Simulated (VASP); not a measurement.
# LaGaO3 (Pm-3m) in VASP: single point with r2SCAN

Aim: the single point of LaGaO3 with r2SCAN.

Everything below comes from runs of VASP 6.6.1. Logs are shortened: lines on timing, memory, paths and dates and some standing lists are left out, and cuts for length are marked.

## 1. The cell of the first run

It takes space group Pm-3m (No. 221, cubic). The conventional cell has a = 3.913 Å, b = 3.913 Å, c = 3.913 Å, α = 90.00°, β = 90.00°, γ = 90.00°. Within 3.6 Å of La (site symmetry m-3m) lie 12 O at 2.77 Å and 8 Ga at 3.39 Å. Ga (site symmetry m-3m) has 6 O at 1.96 Å within 2.6 Å. O (site symmetry 4/mmm) has 2 Ga at 1.96 Å within 2.6 Å.

## 2. Single point, r2SCAN

File POSCAR:

```
LaGaO3
1.0
    3.9134600000      0.0000000000      0.0000000000
    0.0000000000      3.9134600000      0.0000000000
    0.0000000000      0.0000000000      3.9134600000
La Ga O
1 1 3
Direct
    0.5000000000      0.5000000000      0.5000000000
    0.0000000000      0.0000000000      0.0000000000
    0.0000000000      0.5000000000      0.0000000000
    0.0000000000      0.0000000000      0.5000000000
    0.5000000000      0.0000000000      0.0000000000
```

File INCAR.step1:

```
SYSTEM = LaGaO3
PREC = Accurate
ENCUT = 520
ISMEAR = 0
SIGMA = 0.01
LREAL = .FALSE.
LASPH = .TRUE.
NELM = 100
NBANDS = 29
GGA = PE
ALGO = Normal
EDIFF = 1E-4
LWAVE = .TRUE.
LCHARG = .FALSE.
```

File INCAR.step2:

```
SYSTEM = LaGaO3
PREC = Accurate
ENCUT = 520
EDIFF = 1E-7
ISMEAR = 0
SIGMA = 0.01
LREAL = .FALSE.
LASPH = .TRUE.
NELM = 100
ALGO = Normal
ISIF = 2
LWAVE = .FALSE.
LCHARG = .FALSE.
METAGGA = R2SCAN
LMIXTAU = .TRUE.
NBANDS = 29
ISTART = 1
```

File KPOINTS:

```
Automatic mesh
0
G
  5 5 5
  0 0 0
```

Potentials or basis: VASP PAW PBE potentials, release 64 (La, Ga_d, O).

The run is started by

```sh
$ cat potpaw_PBE.64/La/POTCAR potpaw_PBE.64/Ga_d/POTCAR potpaw_PBE.64/O/POTCAR > POTCAR
$ cp INCAR.step1 INCAR
$ mpirun -np 1 vasp_std > vasp.out
$ cp INCAR.step2 INCAR
$ mpirun -np 1 vasp_std > vasp.out
```

OUTCAR:

```text
SYSTEM = LaGaO3
   PREC = Accurate
   ENCUT = 520
   EDIFF = 1E-7
   ISMEAR = 0
   LREAL = .FALSE.
   LASPH = .TRUE.
   NELM = 100
   ISIF = 2
   METAGGA = R2SCAN
   ISTART = 1

 ion  position               nearest neighbor table
   1  0.500  0.500  0.500-   3 2.77   4 2.77   5 2.77   3 2.77   5 2.77   4 2.77   5 2.77   5 2.77
                             3 2.77   4 2.77   3 2.77   4 2.77
   2  0.000  0.000  0.000-   3 1.96   4 1.96   5 1.96   4 1.96   3 1.96   5 1.96
   3  0.000  0.500  0.000-   2 1.96   2 1.96   1 2.77   1 2.77   1 2.77   1 2.77
   4  0.000  0.000  0.500-   2 1.96   2 1.96   1 2.77   1 2.77   1 2.77   1 2.77
   5  0.500  0.000  0.000-   2 1.96   2 1.96   1 2.77   1 2.77   1 2.77   1 2.77

  LATTYP: Found a simple cubic cell.
 ALAT       =     3.9134600000

  Lattice vectors:

 A1 = (   3.9134600000,   0.0000000000,   0.0000000000)
 A2 = (   0.0000000000,   3.9134600000,   0.0000000000)
 A3 = (   0.0000000000,   0.0000000000,   3.9134600000)

Analysis of symmetry for initial positions (statically):
=====================================================================
 Subroutine PRICEL returns:
 Original cell was already a primitive cell.

 Routine SETGRP: Setting up the symmetry group for a
 simple cubic supercell.

 Subroutine GETGRP returns: Found 48 space group operations
 (whereof 48 operations were pure point group operations)
 out of a pool of 48 trial point group operations.

The static configuration has the point symmetry O_h .

Analysis of symmetry for dynamics (positions and initial velocities):
=====================================================================
 Subroutine PRICEL returns:
 Original cell was already a primitive cell.

 Routine SETGRP: Setting up the symmetry group for a
 simple cubic supercell.

 Subroutine GETGRP returns: Found 48 space group operations
 (whereof 48 operations were pure point group operations)
 out of a pool of 48 trial point group operations.

The dynamic configuration has the point symmetry O_h .

 Subroutine INISYM returns: Found 48 space group operations
 (whereof 48 operations are pure point group operations),
 and found     1 'primitive' translations

----------------------------------------------------------------------------------------

                                     Primitive cell

  volume of cell :      59.9353

  direct lattice vectors                    reciprocal lattice vectors
     3.913460000  0.000000000  0.000000000     0.255528356  0.000000000  0.000000000
     0.000000000  3.913460000  0.000000000     0.000000000  0.255528356  0.000000000
     0.000000000  0.000000000  3.913460000     0.000000000  0.000000000  0.255528356

  length of vectors
     3.913460000  3.913460000  3.913460000     0.255528356  0.255528356  0.255528356

  position of ions in fractional coordinates (direct lattice)
     0.500000000  0.500000000  0.500000000
     0.000000000  0.000000000  0.000000000
     0.000000000  0.500000000  0.000000000
     0.000000000  0.000000000  0.500000000
     0.500000000  0.000000000  0.000000000

  ion indices of the primitive-cell ions
   primitive index   ion index
                 1           1
                 2           2
                 3           3
                 4           4
                 5           5

----------------------------------------------------------------------------------------

 KPOINTS: Automatic mesh

Automatic generation of k-mesh.
 Grid dimensions read from file:
 generate k-points for:    5    5    5

 Generating k-lattice:

  Cartesian coordinates                     Fractional coordinates (reciprocal lattice)
     0.051105671  0.000000000  0.000000000     0.200000000  0.000000000  0.000000000
     0.000000000  0.051105671  0.000000000     0.000000000  0.200000000  0.000000000
     0.000000000  0.000000000  0.051105671     0.000000000  0.000000000  0.200000000

  Length of vectors
     0.051105671  0.051105671  0.051105671

  Shift w.r.t. Gamma in fractional coordinates (k-lattice)
     0.000000000  0.000000000  0.000000000

 Subroutine IBZKPT returns following result:
 ===========================================

 Found     10 irreducible k-points:

 Following reciprocal coordinates:
            Coordinates               Weight
  0.000000  0.000000  0.000000      1.000000
  0.200000  0.000000  0.000000      6.000000
  0.400000  0.000000  0.000000      6.000000
  0.200000  0.200000  0.000000     12.000000
  0.400000  0.200000  0.000000     24.000000
  0.400000  0.400000  0.000000     12.000000
  0.200000  0.200000  0.200000      8.000000
  0.400000  0.200000  0.200000     24.000000
  0.400000  0.400000  0.200000     24.000000
  0.400000  0.400000  0.400000      8.000000
   k-points           NKPTS =     10   k-points in BZ     NKDIM =     10   number of bands    NBANDS=     29
   number of dos      NEDOS =    301   number of ions     NIONS =      5
   total plane-waves  NPLWV =  27000
   dimension x,y,z NGX =    30 NGY =   30 NGZ =   30
   dimension x,y,z NGXF=    60 NGYF=   60 NGZF=   60
   ions per type =               1   1   3
   NGX,Y,Z   is equivalent  to a cutoff of  12.74, 12.74, 12.74 a.u.
   NGXF,Y,Z  is equivalent  to a cutoff of  25.49, 25.49, 25.49 a.u.
 SYSTEM =  LaGaO3
   PREC   = accura    normal or accurate (medium, high low for compatibility)
   ISTART =      1    job   : 0-new  1-cont  2-samecut
   ICHARG =      0    charge: 1-file 2-atom 10-const
   ISPIN  =      1    spin polarized calculation?
   LNONCOLLINEAR =      F non collinear calculations
   LSORBIT =      F    spin-orbit coupling
   LASPH  =      T    aspherical Exc in radial PAW
   ENCUT  =  520.0 eV  38.22 Ry    6.18 a.u.   7.28  7.28  7.28*2*pi/ulx,y,z
   NELM   =    100;   NELMIN=  2; NELMDL=  0     # of ELM steps
   EDIFF  = 0.1E-06   stopping-criterion for ELM
   LREAL  =      F    real-space projection
   EDIFFG = 0.1E-05   stopping-criterion for IOM
   NSW    =      0    number of steps for IOM
   IBRION =     -1    ionic relax: 0-MD 1-quasi-New 2-CG
   NFREE  =      0    steps in history (QN), initial steepest desc. (CG)
   ISIF   =      2    stress and relaxation
   ISYM   =      2    0-nonsym 1-usesym 2-fastsym
   POTIM  = 0.5000    time-step for ionic-motion
   TEBEG  =    0.0;   TEEND  =   0.0 temperature during run
   PSTRESS=    0.0 pullay stress
   NELECT =      42.0000    total number of electrons
   NUPDOWN=      -1.0000    fix difference up-down
   EMIN   =  10.00;   EMAX   =-10.00  energy-range for DOS
   EFERMI =   0.00;   METHOD = LEGACY
   ISMEAR =     0;   SIGMA  =   0.01  broadening in eV -4-tet -1-fermi 0-gaus
   EFERMI_NEDOS =   21; number of points for ismear=-14 and -15
   IALGO  =     38    algorithm
   IMIX   =      4    mixing-type and parameters
     AMIX     =   0.40;   BMIX     =  1.00
     AMIX_MAG =   1.60;   BMIX_MAG =  1.00
  volume/ion in A,a.u.               =      11.99        80.89
  Fermi-wavevector in a.u.,A,eV,Ry     =   1.454109  2.747868 28.768616  2.114434
  Thomas-Fermi vector in A             =   2.571298
   LORBIT       =      0    0 simple, 1 ext, 2 COOP (PROOUT), +10 PAW based schemes
   METAGGA = R2SCAN    functional components
   LHFCALC =     F    Hartree Fock is set to
   AEXX    =    0.0000 exact exchange contribution
   IVDW    =     0    specifies the selected vdW correction
   LEPSILON=     F    determine dielectric tensor
   LRPA    =     F    only Hartree local field effects (RPA)
 non-spin polarized calculation
 Gauss-broadening in eV      SIGMA  =   0.01
  energy-cutoff  :      520.00
  volume of cell :       59.94
 maximum number of plane-waves:      1628
 NGX is ok and might be reduce to    30
   NGX = 15   NGY = 15   NGZ = 15

 number of electron      41.9999995 magnetization

 Free energy of the ion-electron system (eV)
  ---------------------------------------------------
  ext. energy  EPLUGINS =         0.00000000
  ---------------------------------------------------
  free energy    TOTEN  =       -73.81088222 eV

  energy without entropy =      -73.81088222  energy(sigma->0) =      -73.81088222

 E-fermi :   6.5015     XC(G=0): -12.4907

 val. band max:        6.4403590869   @ k =   0.4000   0.4000   0.0000
 cond. band min:      10.3267728490   @ k =   0.0000   0.0000   0.0000
 fundamental gap:      3.8864137621
 Fermi energy:         6.5014765338

 k-point     1 :       0.0000    0.0000    0.0000
  band No.  band energies     occupation
      1     -25.2797      2.00000
      2     -12.3462      2.00000
      3     -10.9344      2.00000
      4     -10.9344      2.00000
      5      -8.3558      2.00000
      6      -8.3558      2.00000
[... 21 lines left out ...]
     28      11.4163      0.00000
     29      11.5976      0.00000

 k-point     2 :       0.2000    0.0000    0.0000
  band No.  band energies     occupation
      1     -25.2594      2.00000
      2     -12.3965      2.00000
      3     -11.0454      2.00000
      4     -10.9216      2.00000
      5      -8.3234      2.00000
      6      -8.3234      2.00000
[... 21 lines left out ...]
     28      11.5159      0.00000
     29      11.6447      0.00000

 k-point     3 :       0.4000    0.0000    0.0000
  band No.  band energies     occupation
      1     -25.2261      2.00000
      2     -12.5584      2.00000
      3     -11.0428      2.00000
      4     -10.8995      2.00000
      5      -8.2702      2.00000
      6      -8.2702      2.00000
[... 21 lines left out ...]
     28      11.4856      0.00000
     29      12.5906      0.00000

 k-point     4 :       0.2000    0.2000    0.0000
  band No.  band energies     occupation
      1     -25.2401      2.00000
      2     -12.3543      2.00000
      3     -11.1614      2.00000
      4     -10.9422      2.00000
      5      -8.2885      2.00000
      6      -8.2306      2.00000
[... 21 lines left out ...]
     28      11.4749      0.00000
     29      11.9630      0.00000

 k-point     5 :       0.4000    0.2000    0.0000
  band No.  band energies     occupation
      1     -25.2086      2.00000
      2     -12.3672      2.00000
      3     -11.2293      2.00000
      4     -10.9384      2.00000
      5      -8.2310      2.00000
      6      -8.1607      2.00000
[... 21 lines left out ...]
     28      11.4062      0.00000
     29      12.7917      0.00000

 k-point     6 :       0.4000    0.4000    0.0000
  band No.  band energies     occupation
      1     -25.1800      2.00000
      2     -11.9382      2.00000
      3     -11.4881      2.00000
      4     -11.1425      2.00000
      5      -8.1654      2.00000
      6      -8.0085      2.00000
[... 21 lines left out ...]
     28      11.3604      0.00000
     29      13.1171      0.00000

 k-point     7 :       0.2000    0.2000    0.2000
  band No.  band energies     occupation
      1     -25.2219      2.00000
      2     -12.2739      2.00000
      3     -11.0923      2.00000
      4     -11.0923      2.00000
      5      -8.3058      2.00000
      6      -8.3058      2.00000
[... 21 lines left out ...]
     28      11.5759      0.00000
     29      12.3178      0.00000

 k-point     8 :       0.4000    0.2000    0.2000
  band No.  band energies     occupation
      1     -25.1920      2.00000
      2     -12.1843      2.00000
      3     -11.2541      2.00000
      4     -10.9708      2.00000
      5      -8.4388      2.00000
      6      -8.1230      2.00000
[... 21 lines left out ...]
     28      11.4943      0.00000
     29      13.1382      0.00000

 k-point     9 :       0.4000    0.4000    0.2000
  band No.  band energies     occupation
      1     -25.1648      2.00000
      2     -11.7726      2.00000
      3     -11.3535      2.00000
      4     -11.0878      2.00000
      5      -8.4627      2.00000
      6      -8.2538      2.00000
[... 21 lines left out ...]
     28      11.4357      0.00000
     29      13.1279      0.00000

 k-point    10 :       0.4000    0.4000    0.4000
  band No.  band energies     occupation
      1     -25.1400      2.00000
      2     -11.3973      2.00000
      3     -11.0880      2.00000
      4     -11.0880      2.00000
      5      -8.6886      2.00000
      6      -8.6886      2.00000
[... 21 lines left out ...]
     28      11.5441      0.00000
     29      12.5599      0.00000

------------------------ aborting loop because EDIFF is reached ----------------------------------------

  FORCE on cell =-STRESS in cart. coord.  units (eV):
  Direction    XX          YY          ZZ          XY          YZ          ZX
  --------------------------------------------------------------------------------------
  -------------------------------------------------------------------------------------
  Total       -1.7083301     -1.7083301     -1.7083301     -0.0000000      0.0000000     -0.0000000
  in kB      -45.6667061    -45.6667061    -45.6667061     -0.0000000      0.0000000     -0.0000000
  external PRESSURE =     -45.6667061 kB  Pullay stress =       0.0000000 kB

 VOLUME and BASIS-vectors are now :
 -----------------------------------------------------------------------------
  energy-cutoff  :      520.00
  volume of cell :       59.94
      direct lattice vectors                 reciprocal lattice vectors
     3.913460000  0.000000000  0.000000000     0.255528356  0.000000000  0.000000000
     0.000000000  3.913460000  0.000000000     0.000000000  0.255528356  0.000000000
     0.000000000  0.000000000  3.913460000     0.000000000  0.000000000  0.255528356

 POSITION                                       TOTAL-FORCE (eV/Angst)
 -----------------------------------------------------------------------------------
      1.95673      1.95673      1.95673         0.000000      0.000000      0.000000
      0.00000      0.00000      0.00000         0.000000      0.000000      0.000000
      0.00000      1.95673      0.00000         0.000000      0.000000      0.000000
      0.00000      0.00000      1.95673         0.000000      0.000000      0.000000
      1.95673      0.00000      0.00000         0.000000      0.000000      0.000000
 -----------------------------------------------------------------------------------
    total drift:                               -0.000000     -0.000000      0.000000

  FREE ENERGIE OF THE ION-ELECTRON SYSTEM (eV)
  ---------------------------------------------------
  free  energy   TOTEN  =       -73.8108822182 eV

  energy  without entropy=      -73.8108822182  energy(sigma->0) =      -73.81088222
```

It took 90 s on 1 thread of Intel Xeon Platinum 8488C (Sapphire Rapids), shared host; peak memory 0.19 GiB.

Results:

| Quantity | Value |
| --- | --- |
| Free energy | -73.8109 eV |
| Pressure | -4.6 GPa |
| Band gap on the k mesh | 3.89 eV (least direct gap 4.09 eV) |

Levels at points of the mesh, in eV from the valence-band top:
```tsv
k point	band 18	band 19	band 20	band 21	band 22	band 23	band 24	band 25
(0.00, 0.00, 0.00)	-1.24	-0.20	-0.20	-0.20	3.89	3.89	4.34	4.80
```

Caveat: the cell stands under tension; the PAW data sets were made with another functional, which shifts forces and pressure a little; spin-orbit coupling is left out, which moves the levels of the heavy elements; an odd mesh through Γ misses points on the zone boundary, where band edges can lie.
